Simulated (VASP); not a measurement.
# BaTi2Bi2O (P4/mmm) in VASP: single point with r2SCAN

Aim: the single point of BaTi2Bi2O with r2SCAN.

Everything below comes from runs of VASP 6.6.1. Logs are shortened: lines on timing, memory, paths and dates and some standing lists are left out, and cuts for length are marked.

## 1. The cell of the first run

The structure is tetragonal, space group P4/mmm (No. 123). Conventional cell: a = 4.115 Å, b = 4.115 Å, c = 8.707 Å, α = 90.00°, β = 90.00°, γ = 90.00°. Ba (site symmetry 4/mmm) has 8 Bi at 3.65 Å and 4 Ba at 4.12 Å and 2 O at 4.35 Å and 8 Ti at 4.82 Å within 4.9 Å. Ti (site symmetry mmm) has 2 O at 2.06 Å within 2.7 Å. Within 3.9 Å of Bi (site symmetry 4mm) lie 4 Ti at 2.98 Å and 4 O at 3.62 Å and 4 Ba at 3.65 Å. Within 2.7 Å of O (site symmetry 4/mmm) lie 4 Ti at 2.06 Å.

## 2. Single point, r2SCAN, collinear spin

File POSCAR:

```
BaTi2Bi2O
1.0
    4.1153140000      0.0000000000      0.0000000000
    0.0000000000      4.1153140000      0.0000000000
    0.0000000000      0.0000000000      8.7072780000
Ba Ti Bi O
1 2 2 1
Direct
    0.5000000000      0.5000000000      0.5000000000
    0.0000000000      0.5000000000      0.0000000000
    0.5000000000      0.0000000000      0.0000000000
    0.0000000000      0.0000000000      0.2475640000
    0.0000000000      0.0000000000      0.7524360000
    0.5000000000      0.5000000000      0.0000000000
```

File INCAR.step1:

```
  ALGO = Normal
  EDIFF = 1E-4
  ENCUT = 520
  GGA = PE
  ISMEAR = 0
  ISPIN = 2
  LASPH = T
  LCHARG = F
  LMAXMIX = 4
  LREAL = F
  LWAVE = T
  MAGMOM = 0 1 1 0 0 0
  NBANDS = 48
  NELM = 150
  PREC = Accurate
  SIGMA = 0.1
```

File INCAR.step2:

```
  ALGO = Normal
  EDIFF = 1E-6
  ENCUT = 520
  ISIF = 2
  ISMEAR = 0
  ISPIN = 2
  ISTART = 1
  LASPH = T
  LCHARG = F
  LMAXMIX = 4
  LMIXTAU = T
  LORBIT = 11
  LREAL = F
  LWAVE = F
  MAGMOM = 0 1 1 0 0 0
  METAGGA = R2SCAN
  NBANDS = 48
  NELM = 150
  PREC = Accurate
  SIGMA = 0.1
```

File KPOINTS:

```
k-points
0
Gamma
  4 4 2
```

Potentials or basis: VASP PAW PBE potentials, release 64 (Ba_sv, Ti_sv, Bi_d, O).

The run is started by

```
$ cat potpaw_PBE.64/Ba_sv/POTCAR potpaw_PBE.64/Ti_sv/POTCAR potpaw_PBE.64/Bi_d/POTCAR potpaw_PBE.64/O/POTCAR > POTCAR
$ cp INCAR.step1 INCAR
$ mpirun -np 1 vasp_std > vasp.out
$ cp INCAR.step2 INCAR
$ mpirun -np 1 vasp_std > vasp.out
```

OUTCAR:

```text
EDIFF = 1E-6
   ENCUT = 520
   ISIF = 2
   ISMEAR = 0
   ISPIN = 2
   ISTART = 1
   LASPH = T
   LORBIT = 11
   LREAL = F
   METAGGA = R2SCAN
   NELM = 150
   PREC = Accurate

 ion  position               nearest neighbor table
   1  0.500  0.500  0.500-   4 3.65   5 3.65   4 3.65   5 3.65   4 3.65   5 3.65   4 3.65   5 3.65

   2  0.000  0.500  0.000-   6 2.06   6 2.06   3 2.91   3 2.91   3 2.91   3 2.91   5 2.98   4 2.98
                             5 2.98   4 2.98
   3  0.500  0.000  0.000-   6 2.06   6 2.06   2 2.91   2 2.91   2 2.91   2 2.91   5 2.98   4 2.98
                             5 2.98   4 2.98
   4  0.000  0.000  0.248-   2 2.98   3 2.98   2 2.98   3 2.98   1 3.65   1 3.65   1 3.65   1 3.65

   5  0.000  0.000  0.752-   2 2.98   3 2.98   2 2.98   3 2.98   1 3.65   1 3.65   1 3.65   1 3.65

   6  0.500  0.500  0.000-   2 2.06   3 2.06   3 2.06   2 2.06

  LATTYP: Found a simple tetragonal cell.
 ALAT       =     4.1153140000
 C/A-ratio  =     2.1158234827

  Lattice vectors:

 A1 = (   4.1153140000,   0.0000000000,   0.0000000000)
 A2 = (   0.0000000000,   4.1153140000,   0.0000000000)
 A3 = (   0.0000000000,   0.0000000000,   8.7072780000)

Analysis of symmetry for initial positions (statically):
=====================================================================
 Subroutine PRICEL returns:
 Original cell was already a primitive cell.

 Routine SETGRP: Setting up the symmetry group for a
 simple tetragonal supercell.

 Subroutine GETGRP returns: Found 16 space group operations
 (whereof 16 operations were pure point group operations)
 out of a pool of 16 trial point group operations.

The static configuration has the point symmetry D_4h.

Analysis of symmetry for dynamics (positions and initial velocities):
=====================================================================
 Subroutine PRICEL returns:
 Original cell was already a primitive cell.

 Routine SETGRP: Setting up the symmetry group for a
 simple tetragonal supercell.

 Subroutine GETGRP returns: Found 16 space group operations
 (whereof 16 operations were pure point group operations)
 out of a pool of 16 trial point group operations.

The dynamic configuration has the point symmetry D_4h.

Analysis of structural, dynamic, and magnetic symmetry:
=====================================================================
 Subroutine PRICEL returns:
 Original cell was already a primitive cell.

 Routine SETGRP: Setting up the symmetry group for a
 simple tetragonal supercell.

 Subroutine GETGRP returns: Found 16 space group operations
 (whereof 16 operations were pure point group operations)
 out of a pool of 16 trial point group operations.

The overall configuration has the point symmetry D_4h.

 Subroutine INISYM returns: Found 16 space group operations
 (whereof 16 operations are pure point group operations),
 and found     1 'primitive' translations

----------------------------------------------------------------------------------------

                                     Primitive cell

  volume of cell :     147.4648

  direct lattice vectors                    reciprocal lattice vectors
     4.115314000  0.000000000  0.000000000     0.242994824  0.000000000  0.000000000
     0.000000000  4.115314000  0.000000000     0.000000000  0.242994824  0.000000000
     0.000000000  0.000000000  8.707278000     0.000000000  0.000000000  0.114846454

  length of vectors
     4.115314000  4.115314000  8.707278000     0.242994824  0.242994824  0.114846454

  position of ions in fractional coordinates (direct lattice)
     0.500000000  0.500000000  0.500000000
     0.000000000  0.500000000  0.000000000
     0.500000000  0.000000000  0.000000000
     0.000000000  0.000000000  0.247564000
     0.000000000  0.000000000  0.752436000
     0.500000000  0.500000000  0.000000000

[... 39 lines left out ...]
  0.500000  0.000000  0.000000      2.000000
  0.250000  0.250000  0.000000      4.000000
  0.500000  0.250000  0.000000      4.000000
  0.500000  0.500000  0.000000      1.000000
  0.000000  0.000000  0.500000      1.000000
  0.250000  0.000000  0.500000      4.000000
  0.500000  0.000000  0.500000      2.000000
  0.250000  0.250000  0.500000      4.000000
  0.500000  0.250000  0.500000      4.000000
  0.500000  0.500000  0.500000      1.000000
   k-points           NKPTS =     12   k-points in BZ     NKDIM =     12   number of bands    NBANDS=     48
   number of dos      NEDOS =    301   number of ions     NIONS =      6
   total plane-waves  NPLWV =  71680
   dimension x,y,z NGX =    32 NGY =   32 NGZ =   70
   dimension x,y,z NGXF=    64 NGYF=   64 NGZF=  140
   ions per type =               1   2   2   1
   NGX,Y,Z   is equivalent  to a cutoff of  12.93, 12.93, 13.36 a.u.
   NGXF,Y,Z  is equivalent  to a cutoff of  25.85, 25.85, 26.73 a.u.
 SYSTEM =  unknown system
   PREC   = accura    normal or accurate (medium, high low for compatibility)
   ISTART =      1    job   : 0-new  1-cont  2-samecut
   ICHARG =      0    charge: 1-file 2-atom 10-const
   ISPIN  =      2    spin polarized calculation?
   LNONCOLLINEAR =      F non collinear calculations
   LSORBIT =      F    spin-orbit coupling
   LASPH  =      T    aspherical Exc in radial PAW
   ENCUT  =  520.0 eV  38.22 Ry    6.18 a.u.   7.65  7.65 16.19*2*pi/ulx,y,z
   NELM   =    150;   NELMIN=  2; NELMDL=  0     # of ELM steps
   EDIFF  = 0.1E-05   stopping-criterion for ELM
   LREAL  =      F    real-space projection
   EDIFFG = 0.1E-04   stopping-criterion for IOM
   NSW    =      0    number of steps for IOM
   IBRION =     -1    ionic relax: 0-MD 1-quasi-New 2-CG
   NFREE  =      0    steps in history (QN), initial steepest desc. (CG)
   ISIF   =      2    stress and relaxation
   ISYM   =      2    0-nonsym 1-usesym 2-fastsym
   POTIM  = 0.5000    time-step for ionic-motion
   TEBEG  =    0.0;   TEEND  =   0.0 temperature during run
   PSTRESS=    0.0 pullay stress
   NELECT =      70.0000    total number of electrons
   NUPDOWN=      -1.0000    fix difference up-down
   EMIN   =  10.00;   EMAX   =-10.00  energy-range for DOS
   EFERMI =   0.00;   METHOD = LEGACY
   ISMEAR =     0;   SIGMA  =   0.10  broadening in eV -4-tet -1-fermi 0-gaus
   EFERMI_NEDOS =   21; number of points for ismear=-14 and -15
   IALGO  =     38    algorithm
   IMIX   =      4    mixing-type and parameters
     AMIX     =   0.40;   BMIX     =  1.00
     AMIX_MAG =   1.60;   BMIX_MAG =  1.00
  volume/ion in A,a.u.               =      24.58       165.86
  Fermi-wavevector in a.u.,A,eV,Ry     =   1.277060  2.413294 22.189509  1.630883
  Thomas-Fermi vector in A             =   2.409681
   LORBIT       =     11    0 simple, 1 ext, 2 COOP (PROOUT), +10 PAW based schemes
   METAGGA = R2SCAN    functional components
   LHFCALC =     F    Hartree Fock is set to
   AEXX    =    0.0000 exact exchange contribution
   IVDW    =     0    specifies the selected vdW correction
   LEPSILON=     F    determine dielectric tensor
   LRPA    =     F    only Hartree local field effects (RPA)
 spin polarized calculation
 Gauss-broadening in eV      SIGMA  =   0.10
  energy-cutoff  :      520.00
  volume of cell :      147.46
 maximum number of plane-waves:      3985
 NGX is ok and might be reduce to    32
   NGX = 15   NGY = 15   NGZ = 33

 number of electron      69.9999999 magnetization       0.9954281

 Free energy of the ion-electron system (eV)
  ---------------------------------------------------
  ext. energy  EPLUGINS =         0.00000000
  ---------------------------------------------------
  free energy    TOTEN  =      -183.60432556 eV

  energy without entropy =     -183.59297701  energy(sigma->0) =     -183.59865129

 E-fermi :   6.8094     XC(G=0): -10.7048

 val. band max:        6.7764923305   @ k =   0.0000   0.0000   0.0000
 cond. band min:       6.8142697654   @ k =   0.0000   0.0000   0.5000
 fundamental gap:      0.0377774350
 Fermi energy:         6.8094429788

 spin component 1

 k-point     1 :       0.0000    0.0000    0.0000
  band No.  band energies     occupation
      1     -53.5706      1.00000
      2     -53.4816      1.00000
      3     -28.9171      1.00000
      4     -28.9171      1.00000
      5     -28.9080      1.00000
      6     -28.8254      1.00000
[... 589 lines left out ...]
     46      10.1905      0.00000
     47      11.9207      0.00000
 Fermi energy:         6.8094429788

 spin component 2

 k-point     1 :       0.0000    0.0000    0.0000
  band No.  band energies     occupation
      1     -52.9896      1.00000
      2     -52.9023      1.00000
      3     -28.4564      1.00000
      4     -28.4564      1.00000
      5     -28.3088      1.00000
      6     -28.2232      1.00000
[... 589 lines left out ...]
     46      10.3580      0.00000
     47      11.9736      0.00000
 [bands above 47 left out]

------------------------ aborting loop because EDIFF is reached ----------------------------------------

  FORCE on cell =-STRESS in cart. coord.  units (eV):
  Direction    XX          YY          ZZ          XY          YZ          ZX
  --------------------------------------------------------------------------------------
  -------------------------------------------------------------------------------------
  Total       -0.5726622     -0.5726622     -1.1440793      0.0000000      0.0000000      0.0000000
  in kB       -6.2218673     -6.2218673    -12.4302070      0.0000000      0.0000000      0.0000000
  external PRESSURE =      -8.2913139 kB  Pullay stress =       0.0000000 kB

 VOLUME and BASIS-vectors are now :
 -----------------------------------------------------------------------------
  energy-cutoff  :      520.00
  volume of cell :      147.46
      direct lattice vectors                 reciprocal lattice vectors
     4.115314000  0.000000000  0.000000000     0.242994824  0.000000000  0.000000000
     0.000000000  4.115314000  0.000000000     0.000000000  0.242994824  0.000000000
     0.000000000  0.000000000  8.707278000     0.000000000  0.000000000  0.114846454

 POSITION                                       TOTAL-FORCE (eV/Angst)
 -----------------------------------------------------------------------------------
      2.05766      2.05766      4.35364        -0.000000      0.000000      0.000000
      0.00000      2.05766      0.00000        -0.000000      0.000000      0.000000
      2.05766      0.00000      0.00000        -0.000000      0.000000      0.000000
      0.00000      0.00000      2.15561        -0.000000      0.000000     -0.186757
      0.00000      0.00000      6.55167         0.000000      0.000000      0.186757
      2.05766      2.05766      0.00000        -0.000000      0.000000      0.000000
 -----------------------------------------------------------------------------------
    total drift:                                0.000000      0.000000     -0.000000

  FREE ENERGIE OF THE ION-ELECTRON SYSTEM (eV)
  ---------------------------------------------------
  free  energy   TOTEN  =      -183.6043255592 eV

  energy  without entropy=     -183.5929770148  energy(sigma->0) =     -183.59865129

 total charge

# of ion       s       p       d       tot
------------------------------------------
    1        2.023   5.600   0.303   7.926
    2        2.160   6.127   1.891  10.178
    3        2.160   6.127   1.891  10.178
    4        1.402   1.719   9.876  12.997
    5        1.402   1.719   9.876  12.997
    6        1.566   3.497   0.000   5.063
--------------------------------------------------
tot         10.714  24.789  23.837  59.340

 magnetization (x)

# of ion       s       p       d       tot
------------------------------------------
    1        0.001  -0.002  -0.014  -0.015
    2        0.012   0.007   0.461   0.480
    3        0.012   0.007   0.461   0.480
    4        0.000  -0.051   0.005  -0.046
    5        0.000  -0.051   0.005  -0.046
    6       -0.001  -0.014   0.000  -0.015
--------------------------------------------------
tot          0.025  -0.105   0.918   0.838
```

It took 15 min on 1 thread of Oxide Virtual Turin-like, shared host; peak memory 0.39 GiB.

What came out:

* Free energy: -183.6043 eV
* Pressure: -0.8 GPa
* Largest force: 0.187 eV/Å
* Net moment: 1.00 μB per cell
* Site moments: Ba -0.01; Ti +0.48; Bi -0.05; O -0.01 μB
* Valence electrons inside the program's atomic spheres: Ba 7.93; Ti 10.18; Bi 13.00; O 5.06

Forces on the atoms (eV/Å):
```
Ba   0.000  0.000  0.000
Ti   0.000  0.000  0.000
Ti   0.000  0.000  0.000
Bi   0.000  0.000 -0.187
Bi   0.000  0.000  0.187
O    0.000  0.000  0.000
```

Stress tensor (GPa, compression positive):
```
-0.62  0.00  0.00
 0.00 -0.62  0.00
 0.00  0.00 -1.24
```

Caveat: the k points lie up to 0.38 Å⁻¹ apart; the PAW data sets were made with another functional, which shifts forces and pressure a little; spin-orbit coupling is left out, which moves the levels of the heavy elements.
